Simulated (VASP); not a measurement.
## A VASP 6.6.1 single-point calculation on CaHCl

INCAR

```
IBRION = -1
EDIFF = 1E-7
LCHARG = .FALSE.
ENCUT = 520
LWAVE = .FALSE.
ISIF = 2
NBANDS = 27
NSW = 0
LASPH = .TRUE.
LREAL = .FALSE.
NELM = 65
SIGMA = 0.02
GGA = PE
PREC = Accurate
ISMEAR = -1
```

KPOINTS

```
KPOINTS created by Atomic Simulation Environment
0
Monkhorst-Pack
6 6 4
0 0 0
```

POSCAR

```
Ca H  Cl
 1.0000000000000000
     3.7989685085070306   -0.0000000000000000    0.0000000000000000
    -0.0000000000000000    3.7989685085070306    0.0000000000000000
     0.0000000000000000    0.0000000000000000    6.8076488517665146
 Ca  H   Cl
   2   2   2
Cartesian
 -0.0000000000000000  1.8994842542535157  1.3176374680740361
  1.8994842542535157 -0.0000000000000000  5.4900113836924787
  0.0000000000000000 -0.0000000000000000 -0.0000000000000000
  1.8994842542535157  1.8994842542535157 -0.0000000000000000
 -0.0000000000000000  1.8994842542535157  4.4310756941202198
  1.8994842542535157 -0.0000000000000000  2.3765731576462952
```

The recommended PBE PAW datasets give the neutral cell 36 valence electrons.

Command

```
mpirun -np 1 vasp_std
```

OSZICAR

```
N       E                     dE             d eps       ncg     rms          rms(c)
DAV:   1     0.317881624589E+03    0.31788E+03   -0.17219E+04   648   0.125E+03
DAV:   2    -0.252070328307E+00   -0.31813E+03   -0.30898E+03   779   0.352E+02
DAV:   3    -0.232143579417E+02   -0.22962E+02   -0.22849E+02   927   0.834E+01
DAV:   4    -0.243523556446E+02   -0.11380E+01   -0.11353E+01  1096   0.162E+01
DAV:   5    -0.243861226268E+02   -0.33767E-01   -0.33765E-01   933   0.183E+00    0.783E+00
DAV:   6    -0.235223129826E+02    0.86381E+00   -0.91249E-01   738   0.542E+00    0.457E+00
DAV:   7    -0.232616231780E+02    0.26069E+00   -0.15292E+00   802   0.609E+00    0.123E+00
DAV:   8    -0.232795712527E+02   -0.17948E-01   -0.19596E-01   848   0.243E+00    0.516E-01
DAV:   9    -0.232795569459E+02    0.14307E-04   -0.15340E-02   930   0.674E-01    0.284E-01
DAV:  10    -0.232806395255E+02   -0.10826E-02   -0.50752E-03   832   0.403E-01    0.911E-02
DAV:  11    -0.232805928098E+02    0.46716E-04   -0.10432E-03   882   0.179E-01    0.616E-02
DAV:  12    -0.232806224698E+02   -0.29660E-04   -0.29069E-04   856   0.731E-02    0.462E-02
DAV:  13    -0.232806245792E+02   -0.21094E-05   -0.10796E-04   853   0.469E-02    0.109E-02
DAV:  14    -0.232806221905E+02    0.23887E-05   -0.16142E-05   800   0.196E-02    0.181E-03
DAV:  15    -0.232806223432E+02   -0.15272E-06   -0.13696E-06   805   0.547E-03    0.121E-03
DAV:  16    -0.232806223816E+02   -0.38395E-07   -0.93874E-08   640   0.161E-03
   1 F= -.23280622E+02 E0= -.23280622E+02  d E =-.324064E-13
```

Standard output (part)

```
POSCAR found type information on POSCAR CaH Cl
 POSCAR found :  3 types and       6 ions
 LDA part: xc-table for (Slater+PW92), standard interpolation
 POSCAR, INCAR and KPOINTS ok, starting setup
 WAVECAR not read
 entering main loop
```

From OUTCAR

```
k-points           NKPTS =     12   k-points in BZ     NKDIM =     12   number of bands    NBANDS=     27

   NELECT =      36.0000    total number of electrons

   dimension x,y,z NGX =    28 NGY =   28 NGZ =   54
   dimension x,y,z NGXF=    56 NGYF=   56 NGZF=  108

  energy-cutoff  :      520.00
  volume of cell :       98.25
      direct lattice vectors                 reciprocal lattice vectors
     3.798968509  0.000000000  0.000000000     0.263229347  0.000000000  0.000000000
     0.000000000  3.798968509  0.000000000     0.000000000  0.263229347  0.000000000
     0.000000000  0.000000000  6.807648852     0.000000000  0.000000000  0.146893593

 k-points in reciprocal lattice and weights: KPOINTS created by Atomic Simulation Env
   0.08333333  0.08333333  0.12500000       0.056
   0.25000000  0.08333333  0.12500000       0.111
   0.41666667  0.08333333  0.12500000       0.111
   0.25000000  0.25000000  0.12500000       0.056
   0.41666667  0.25000000  0.12500000       0.111
   0.41666667  0.41666667  0.12500000       0.056
   0.08333333  0.08333333  0.37500000       0.056
   0.25000000  0.08333333  0.37500000       0.111
   ...

 E-fermi :   2.5849

 k-point     1 :       0.0833    0.0833    0.1250
  band No.  band energies     occupation
      1     -36.8313      2.00000
      2     -36.8151      2.00000
      3     -17.9414      2.00000
      4     -17.8421      2.00000
      5     -17.8253      2.00000
      6     -17.7997      2.00000
      7     -17.7894      2.00000
      8     -17.7800      2.00000
      9     -12.4772      2.00000
     10     -11.8732      2.00000
     11      -1.9757      2.00000
     12      -0.7496      2.00000
     13      -0.5440      2.00000
     14      -0.1610      2.00000
     15       0.2324      2.00000
     16       0.4289      2.00000
     17       1.0698      2.00000
     18       1.9756      2.00000
     19       6.3354      0.00000
     20       6.8644      0.00000
     21       7.1844      0.00000
     22       7.2792      0.00000
     23       8.2024      0.00000
     24       8.3153      0.00000
     25       8.6799      0.00000
     26       8.7991      0.00000
     27       9.0539      0.00000

 k-point     2 :       0.2500    0.0833    0.1250
  band No.  band energies     occupation
      1     -36.8256      2.00000
      2     -36.8137      2.00000
      3     -17.9248      2.00000
      4     -17.9047      2.00000
      5     -17.8534      2.00000
      6     -17.8192      2.00000
      7     -17.7967      2.00000
      8     -17.7813      2.00000
      9     -12.3126      2.00000
     10     -11.8606      2.00000
     11      -1.7027      2.00000
     12      -1.2584      2.00000
     13      -0.8529      2.00000
     14      -0.4582      2.00000
     15       0.2395      2.00000
     16       0.2751      2.00000
     17       1.2868      2.00000
     18       1.8431      2.00000
     19       6.6586      0.00000
     20       6.9447      0.00000
     21       7.2004      0.00000
     22       7.2932      0.00000
     23       8.0329      0.00000
     24       8.3301      0.00000
     25       8.6140      0.00000
     26       8.9252      0.00000
     27       9.0804      0.00000

 ...

  Total        1.0596302      1.0596302      1.0002629      0.0000000      0.0000000     -0.0000000
  in kB       17.2797069     17.2797069     16.3115869      0.0000000      0.0000000     -0.0000000
  external PRESSURE =      16.9570002 kB  Pullay stress =       0.0000000 kB

 POSITION                                       TOTAL-FORCE (eV/Angst)
 -----------------------------------------------------------------------------------
      0.00000      1.89948      1.31764         0.000000      0.000000     -0.062457
      1.89948      0.00000      5.49001        -0.000000      0.000000      0.062457
      0.00000      0.00000      0.00000         0.000000      0.000000      0.000000
      1.89948      1.89948      0.00000        -0.000000      0.000000      0.000000
      0.00000      1.89948      4.43108         0.000000     -0.000000      0.024995
      1.89948      0.00000      2.37657         0.000000      0.000000     -0.024995
 -----------------------------------------------------------------------------------
    total drift:                                0.000000      0.000000      0.000000

  FREE ENERGIE OF THE ION-ELECTRON SYSTEM (eV)
  ---------------------------------------------------
  free  energy   TOTEN  =       -23.2806223816 eV

  energy  without entropy=      -23.2806223816  energy(sigma->0) =      -23.28062238
```

It converged. Results: gap between bands v and c on the k mesh 4.09 eV; least direct gap on the k mesh 4.09 eV; pressure 1.7 GPa; largest force 0.06 eV/Å. Band v is the last that the valence electrons fill when counted band by band, and c is the next.

The shifted mesh misses Γ, so a band edge there is missed.

On sound settings PBE gives a gap of 3.78 eV on its mesh and a pressure of 1.7 GPa for the intended cell.

The run took about 26 s on one core of a shared host (Intel Xeon Platinum 8488C) and held 0.2 GiB at most.
